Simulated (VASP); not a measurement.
# H2W2O7 (Fdd2) in VASP: electric field gradients with r2SCAN

Aim: the electric field gradients of H2W2O7 with r2SCAN.

Everything below comes from runs of VASP 6.6.1. Logs are shortened: lines on timing, memory, paths and dates and some standing lists are left out, and cuts for length are marked.

### 1 The crystal as given

Symmetry: Fdd2, No. 43, orthorhombic system. The conventional cell has a = 10.421 Å, b = 10.428 Å, c = 10.426 Å, α = 90.00°, β = 90.00°, γ = 90.00°. H (site symmetry 1) has 1 O at 0.97 Å as nearest neighbours. W (site symmetry 1) is surrounded by 6 O at 1.93 to 1.95 Å. O (site symmetry 1) is surrounded by 2 W at 1.93 to 1.95 Å. O (site symmetry 2) is surrounded by 2 W at 1.94 Å. Around O (site symmetry 2) lie 2 W at 1.94 Å. Around O (site symmetry 1) lie 2 W at 1.93 to 1.95 Å. O (site symmetry 2) has 2 H at 0.97 Å as nearest neighbours.

The cell comes from a database or a generator and needn't be the stable form of this composition.

### 2 Electric field gradients, r2SCAN

POSCAR reads:

```
H2W2O7
1.0
    0.0000000000      5.2141860000      5.2131290000
    5.2104360000      0.0000000000      5.2131290000
    5.2104360000      5.2141860000      0.0000000000
H W O
4 4 14
Direct
    0.9305080000      0.7221010000      0.1641490000
    0.7221010000      0.9305080000      0.1832420000
    0.0667580000      0.0858510000      0.5278990000
    0.0858510000      0.0667580000      0.3194920000
    0.4991650000      0.4985420000      0.2517020000
    0.4994090000      0.9982980000      0.7514580000
    0.4985420000      0.4991650000      0.7505910000
    0.9982980000      0.4994090000      0.7508350000
    0.8081420000      0.4422800000      0.6919480000
    0.4422800000      0.8081420000      0.0576300000
    0.8085100000      0.8085100000      0.6914900000
    0.4434190000      0.4434190000      0.0565810000
    0.8077690000      0.4429700000      0.0573080000
    0.4429700000      0.8077690000      0.6919530000
    0.1923700000      0.5580520000      0.8077200000
    0.5580520000      0.1923700000      0.4418580000
    0.1934190000      0.1934190000      0.8065810000
    0.5585100000      0.5585100000      0.4414900000
    0.1926920000      0.5580470000      0.4422310000
    0.5580470000      0.1926920000      0.8070300000
    0.8833120000      0.8833120000      0.1166880000
    0.1333120000      0.1333120000      0.3666880000
```

INCAR.step1 reads:

```
SYSTEM = H2W2O7
ALGO = Normal ; EDIFF = 1E-4
ENCUT = 520 ; GGA = PE
ISMEAR = -1 ; LASPH = .TRUE.
LCHARG = .FALSE. ; LREAL = Auto
LWAVE = .TRUE. ; NBANDS = 89
NELM = 100 ; PREC = Accurate
SIGMA = 0.02
```

INCAR.step2 reads:

```
SYSTEM = H2W2O7
ALGO = Normal ; EDIFF = 1E-8
ENCUT = 520 ; ISIF = 2
ISMEAR = -1 ; ISTART = 1
LASPH = .TRUE. ; LCHARG = .FALSE.
LEFG = .TRUE. ; LMIXTAU = .TRUE.
LREAL = Auto ; LWAVE = .FALSE.
METAGGA = R2SCAN ; NBANDS = 89
NELM = 100 ; PREC = Accurate
SIGMA = 0.02
```

KPOINTS reads:

```
k-points
0
G
  4 4 4
  0 0 0
```

Potentials or basis: VASP PAW PBE potentials, release 64 (H, W_sv, O).

The run is started by

```console
> cat potpaw_PBE.64/H/POTCAR potpaw_PBE.64/W_sv/POTCAR potpaw_PBE.64/O/POTCAR > POTCAR
> cp INCAR.step1 INCAR
> mpirun -np 1 vasp_std > vasp.out
> cp INCAR.step2 INCAR
> mpirun -np 1 vasp_std > vasp.out
```

OUTCAR:

```text
SYSTEM = H2W2O7
   EDIFF = 1E-8
   ENCUT = 520
   ISIF = 2
   ISMEAR = -1
   ISTART = 1
   LASPH = .TRUE.
   LREAL = Auto
   METAGGA = R2SCAN
   NELM = 100
   PREC = Accurate

 ion  position               nearest neighbor table
   1  0.931  0.722  0.164-  21 0.97
   2  0.722  0.931  0.183-  21 0.97
   3  0.067  0.086  0.528-  22 0.97
   4  0.086  0.067  0.319-  22 0.97
   5  0.499  0.499  0.252-  16 1.93  19 1.93  12 1.94  18 1.94  13 1.95  10 1.95
   6  0.499  0.998  0.751-  10 1.93  14 1.93  17 1.94  11 1.94  20 1.95  16 1.95
   7  0.499  0.499  0.751-  15 1.93  20 1.93  12 1.94  18 1.94  14 1.95   9 1.95
   8  0.998  0.499  0.751-   9 1.93  13 1.93  17 1.94  11 1.94  19 1.95  15 1.95
   9  0.808  0.442  0.692-   8 1.93   7 1.95
  10  0.442  0.808  0.058-   6 1.93   5 1.95
  11  0.809  0.809  0.691-   8 1.94   6 1.94
  12  0.443  0.443  0.057-   5 1.94   7 1.94
  13  0.808  0.443  0.057-   8 1.93   5 1.95
  14  0.443  0.808  0.692-   6 1.93   7 1.95
  15  0.192  0.558  0.808-   7 1.93   8 1.95
  16  0.558  0.192  0.442-   5 1.93   6 1.95
  17  0.193  0.193  0.807-   6 1.94   8 1.94
  18  0.559  0.559  0.441-   5 1.94   7 1.94
  19  0.193  0.558  0.442-   5 1.93   8 1.95
  20  0.558  0.193  0.807-   7 1.93   6 1.95
  21  0.883  0.883  0.117-   1 0.97   2 0.97
  22  0.133  0.133  0.367-   3 0.97   4 0.97

  LATTYP: Found a face centered orthorhombic cell.
 ALAT       =    10.4208720000
 B/A-ratio  =     1.0005168473
 C/A-ratio  =     1.0007197094

  Lattice vectors:

 A1 = (   0.0000000000,   5.2141860000,  -5.2131290000)
 A2 = (   5.2104360000,   5.2141860000,   0.0000000000)
 A3 = (   5.2104360000,   0.0000000000,  -5.2131290000)

Analysis of symmetry for initial positions (statically):
=====================================================================
 Subroutine PRICEL returns:
 Original cell was already a primitive cell.

 Routine SETGRP: Setting up the symmetry group for a
 face centered orthorhombic supercell.

 Subroutine GETGRP returns: Found  4 space group operations
 (whereof  2 operations were pure point group operations)
 out of a pool of  8 trial point group operations.

The static configuration has the point symmetry C_2 .
 The point group associated with its full space group is C_2v.

Analysis of symmetry for dynamics (positions and initial velocities):
=====================================================================
 Subroutine PRICEL returns:
 Original cell was already a primitive cell.

 Routine SETGRP: Setting up the symmetry group for a
 face centered orthorhombic supercell.

 Subroutine GETGRP returns: Found  4 space group operations
 (whereof  2 operations were pure point group operations)
 out of a pool of  8 trial point group operations.

The dynamic configuration has the point symmetry C_2 .
 The point group associated with its full space group is C_2v.

 Subroutine INISYM returns: Found  4 space group operations
 (whereof  2 operations are pure point group operations),
 and found     1 'primitive' translations

----------------------------------------------------------------------------------------

                                     Primitive cell

  volume of cell :     283.2625

  direct lattice vectors                    reciprocal lattice vectors
     0.000000000  5.214186000  5.213129000    -0.095961259  0.095892245  0.095911688
     5.210436000  0.000000000  5.213129000     0.095961259 -0.095892245  0.095911688
     5.210436000  5.214186000  0.000000000     0.095961259  0.095892245 -0.095911688

  length of vectors
     7.373225184  7.370573742  7.371321384     0.166141318  0.166141318  0.166141318

  position of ions in fractional coordinates (direct lattice)
     0.930508000  0.722101000  0.164149000
[... 112 lines left out ...]
   LREAL  =      T    real-space projection
   EDIFFG = 0.1E-06   stopping-criterion for IOM
   NSW    =      0    number of steps for IOM
   IBRION =     -1    ionic relax: 0-MD 1-quasi-New 2-CG
   NFREE  =      0    steps in history (QN), initial steepest desc. (CG)
   ISIF   =      2    stress and relaxation
   ISYM   =      2    0-nonsym 1-usesym 2-fastsym
   POTIM  = 0.5000    time-step for ionic-motion
   TEBEG  =    0.0;   TEEND  =   0.0 temperature during run
   PSTRESS=    0.0 pullay stress
   NELECT =     144.0000    total number of electrons
   NUPDOWN=      -1.0000    fix difference up-down
   EMIN   =  10.00;   EMAX   =-10.00  energy-range for DOS
   EFERMI =   0.00;   METHOD = LEGACY
   ISMEAR =    -1;   SIGMA  =   0.02  broadening in eV -4-tet -1-fermi 0-gaus
   EFERMI_NEDOS =   21; number of points for ismear=-14 and -15
   IALGO  =     38    algorithm
   IMIX   =      4    mixing-type and parameters
     AMIX     =   0.40;   BMIX     =  1.00
     AMIX_MAG =   1.60;   BMIX_MAG =  1.00
  volume/ion in A,a.u.               =      12.88        86.89
  Fermi-wavevector in a.u.,A,eV,Ry     =   1.306570  2.469059 23.226844  1.707125
  Thomas-Fermi vector in A             =   2.437363
   LORBIT       =      0    0 simple, 1 ext, 2 COOP (PROOUT), +10 PAW based schemes
   METAGGA = R2SCAN    functional components
   LHFCALC =     F    Hartree Fock is set to
   AEXX    =    0.0000 exact exchange contribution
   IVDW    =     0    specifies the selected vdW correction
   LEPSILON=     F    determine dielectric tensor
   LRPA    =     F    only Hartree local field effects (RPA)
 non-spin polarized calculation
  energy-cutoff  :      520.00
  volume of cell :      283.26
 maximum number of plane-waves:      7648
 NGX is ok and might be reduce to    56
   NGX = 27   NGY = 27   NGZ = 27

 number of electron     143.9999984 magnetization

 Free energy of the ion-electron system (eV)
  ---------------------------------------------------
  ext. energy  EPLUGINS =         0.00000000
  ---------------------------------------------------
  free energy    TOTEN  =      -343.87149358 eV

  energy without entropy =     -343.87149358  energy(sigma->0) =     -343.87149358

 E-fermi :   0.5698     XC(G=0):  -9.7723

 val. band max:        0.1099689817   @ k =   0.0000   0.2500   0.2500
 cond. band min:       2.0007766215   @ k =   0.0000   0.0000   0.0000
 fundamental gap:      1.8908076397
 Fermi energy:         0.5697723945

 k-point     1 :       0.0000    0.0000    0.0000
  band No.  band energies     occupation
      1     -77.1874      2.00000
      2     -77.1848      2.00000
      3     -77.1848      2.00000
      4     -77.1848      2.00000
      5     -40.6850      2.00000
      6     -40.6704      2.00000
[... 1555 lines left out ...]
     83       4.3999      0.00000
     84       4.3999      0.00000
 [bands above 84 left out]

------------------------ aborting loop because EDIFF is reached ----------------------------------------

  FORCE on cell =-STRESS in cart. coord.  units (eV):
  Direction    XX          YY          ZZ          XY          YZ          ZX
  --------------------------------------------------------------------------------------
  -------------------------------------------------------------------------------------
  Total      -15.4939661    -15.3438965    -15.4343683      0.0000000      0.0000000      0.0000000
  in kB      -87.6363196    -86.7875026    -87.2992251      0.0000000      0.0000000      0.0000000
  external PRESSURE =     -87.2410158 kB  Pullay stress =       0.0000000 kB

 VOLUME and BASIS-vectors are now :
 -----------------------------------------------------------------------------
  energy-cutoff  :      520.00
  volume of cell :      283.26
      direct lattice vectors                 reciprocal lattice vectors
     0.000000000  5.214186000  5.213129000    -0.095961259  0.095892245  0.095911688
     5.210436000  0.000000000  5.213129000     0.095961259 -0.095892245  0.095911688
     5.210436000  5.214186000  0.000000000     0.095961259  0.095892245 -0.095911688

 POSITION                                       TOTAL-FORCE (eV/Angst)
 -----------------------------------------------------------------------------------
      4.61775      5.70775      8.61526         0.228768     -0.182176      0.178829
      5.80312      4.72063      8.61526        -0.228768      0.182176      0.178829
      3.19791      3.10065      0.79557        -0.228768     -0.182176      0.178829
      2.01253      2.11353      0.79557         0.228768      0.182176      0.178829
      3.90910      3.91516      5.20118         0.009973      0.044873     -0.157994
      9.11699      6.52225      7.80774        -0.009973      0.044873     -0.157994
[... 14 lines left out ...]
      5.21044      5.21419      9.20964         0.000000      0.000000     -0.401707
      2.60522      2.60709      1.38995         0.000000      0.000000     -0.401707
 -----------------------------------------------------------------------------------
    total drift:                               -0.000010     -0.000009      0.027174

  FREE ENERGIE OF THE ION-ELECTRON SYSTEM (eV)
  ---------------------------------------------------
  free  energy   TOTEN  =      -343.8714935840 eV

  energy  without entropy=     -343.8714935839  energy(sigma->0) =     -343.87149358

 Electric field gradients (V/A^2)
---------------------------------------------------------------------
 ion       V_xx      V_yy      V_zz      V_xy      V_xz      V_yz
---------------------------------------------------------------------
   1       2.683    -5.325     2.643   -21.750    21.928   -18.230
   2       2.682    -5.325     2.643   -21.750   -21.929    18.229
   3       2.683    -5.325     2.642    21.750   -21.929   -18.230
   4       2.683    -5.325     2.642    21.750    21.928    18.230
   5      -1.445     0.337     1.108   -58.545    59.540    55.217
   6      -1.445     0.337     1.108    58.544   -59.541    55.217
[... 14 lines left out ...]
  21      18.033   -38.892    20.859  -154.415     0.001     0.001
  22      18.033   -38.892    20.860   154.418     0.001     0.001
---------------------------------------------------------------------

 Electric field gradients after diagonalization (V/A^2)
 (convention: |V_zz| > |V_xx| > |V_yy|)
----------------------------------------------------------------------
 ion       V_xx      V_yy      V_zz     asymmetry (V_yy - V_xx)/ V_zz
----------------------------------------------------------------------
   1     -23.437   -18.207    41.644       0.126
   2     -23.437   -18.207    41.644       0.126
   3     -23.436   -18.208    41.644       0.126
   4     -23.436   -18.207    41.644       0.126
   5      59.804    55.776  -115.580       0.035
   6      59.804    55.776  -115.580       0.035
[... 14 lines left out ...]
  21     146.587    20.859  -167.446       0.751
  22     146.589    20.860  -167.449       0.751
----------------------------------------------------------------------

           NMR quadrupolar parameters

 Cq : quadrupolar parameter    Cq=e*Q*V_zz/h
 eta: asymmetry parameters     (V_yy - V_xx)/ V_zz
 Q  : nuclear electric quadrupole moment in mb (millibarn)
----------------------------------------------------------------------
 ion       Cq(MHz)       eta       Q (mb)
----------------------------------------------------------------------
   1       0.101       0.126       1.000
   2       0.101       0.126       1.000
   3       0.101       0.126       1.000
   4       0.101       0.126       1.000
   5      -0.279       0.035       1.000
   6      -0.279       0.035       1.000
[... 14 lines left out ...]
  21      -0.405       0.751       1.000
  22      -0.405       0.751       1.000
----------------------------------------------------------------------
```

It took 36 min on 1 thread of Intel Xeon 6975P-C (Granite Rapids), shared host; peak memory 0.62 GiB.

Results:

```
Free energy            : -343.8715 eV
Pressure               : -8.7 GPa
Largest force          : 0.591 eV/Å
Band gap on the k mesh : 1.89 eV, indirect (least direct gap 1.91 eV)
```

Forces on the atoms (eV/Å):
```
H    0.229 -0.182  0.179
H   -0.229  0.182  0.179
H   -0.229 -0.182  0.179
H    0.229  0.182  0.179
W    0.010  0.045 -0.158
W   -0.010  0.045 -0.158
W   -0.010 -0.045 -0.158
W    0.010 -0.045 -0.158
O    0.575  0.068  0.088
O   -0.575 -0.068  0.088
O    0.000  0.000 -0.545
O    0.000  0.000  0.591
O   -0.050 -0.573  0.069
O    0.050  0.573  0.069
O   -0.575  0.068  0.088
O    0.575 -0.068  0.088
O    0.000  0.000  0.591
O    0.000  0.000 -0.545
O   -0.050  0.573  0.069
O    0.050 -0.573  0.069
O    0.000  0.000 -0.402
O    0.000  0.000 -0.402
```

Electric field gradients, principal values (V/Å²):
| atom | Vxx | Vyy | Vzz |
| --- | --- | --- | --- |
| 1 H | -18.207 | -23.437 | 41.644 |
| 2 H | -18.207 | -23.437 | 41.644 |
| 3 H | -18.208 | -23.436 | 41.644 |
| 4 H | -18.207 | -23.436 | 41.644 |
| 5 W | 55.776 | 59.804 | -115.580 |
| 6 W | 55.776 | 59.804 | -115.580 |
| 7 W | 55.776 | 59.805 | -115.581 |
| 8 W | 55.777 | 59.803 | -115.580 |
| 9 O | -11.496 | -17.516 | 29.012 |
| 10 O | -11.495 | -17.516 | 29.010 |
| 11 O | -11.525 | -18.334 | 29.859 |
| 12 O | -10.836 | -16.722 | 27.558 |
| 13 O | -10.912 | -17.639 | 28.551 |
| 14 O | -10.914 | -17.639 | 28.553 |
| 15 O | -11.496 | -17.516 | 29.012 |
| 16 O | -11.494 | -17.516 | 29.010 |
| 17 O | -10.835 | -16.722 | 27.557 |
| 18 O | -11.527 | -18.334 | 29.861 |
| 19 O | -10.912 | -17.639 | 28.551 |
| 20 O | -10.914 | -17.639 | 28.553 |
| 21 O | 20.859 | 146.587 | -167.446 |
| 22 O | 20.860 | 146.589 | -167.449 |

Caveat: the PAW data sets were made with another functional, which shifts forces and pressure a little; spin-orbit coupling is left out, which moves the levels of the heavy elements.
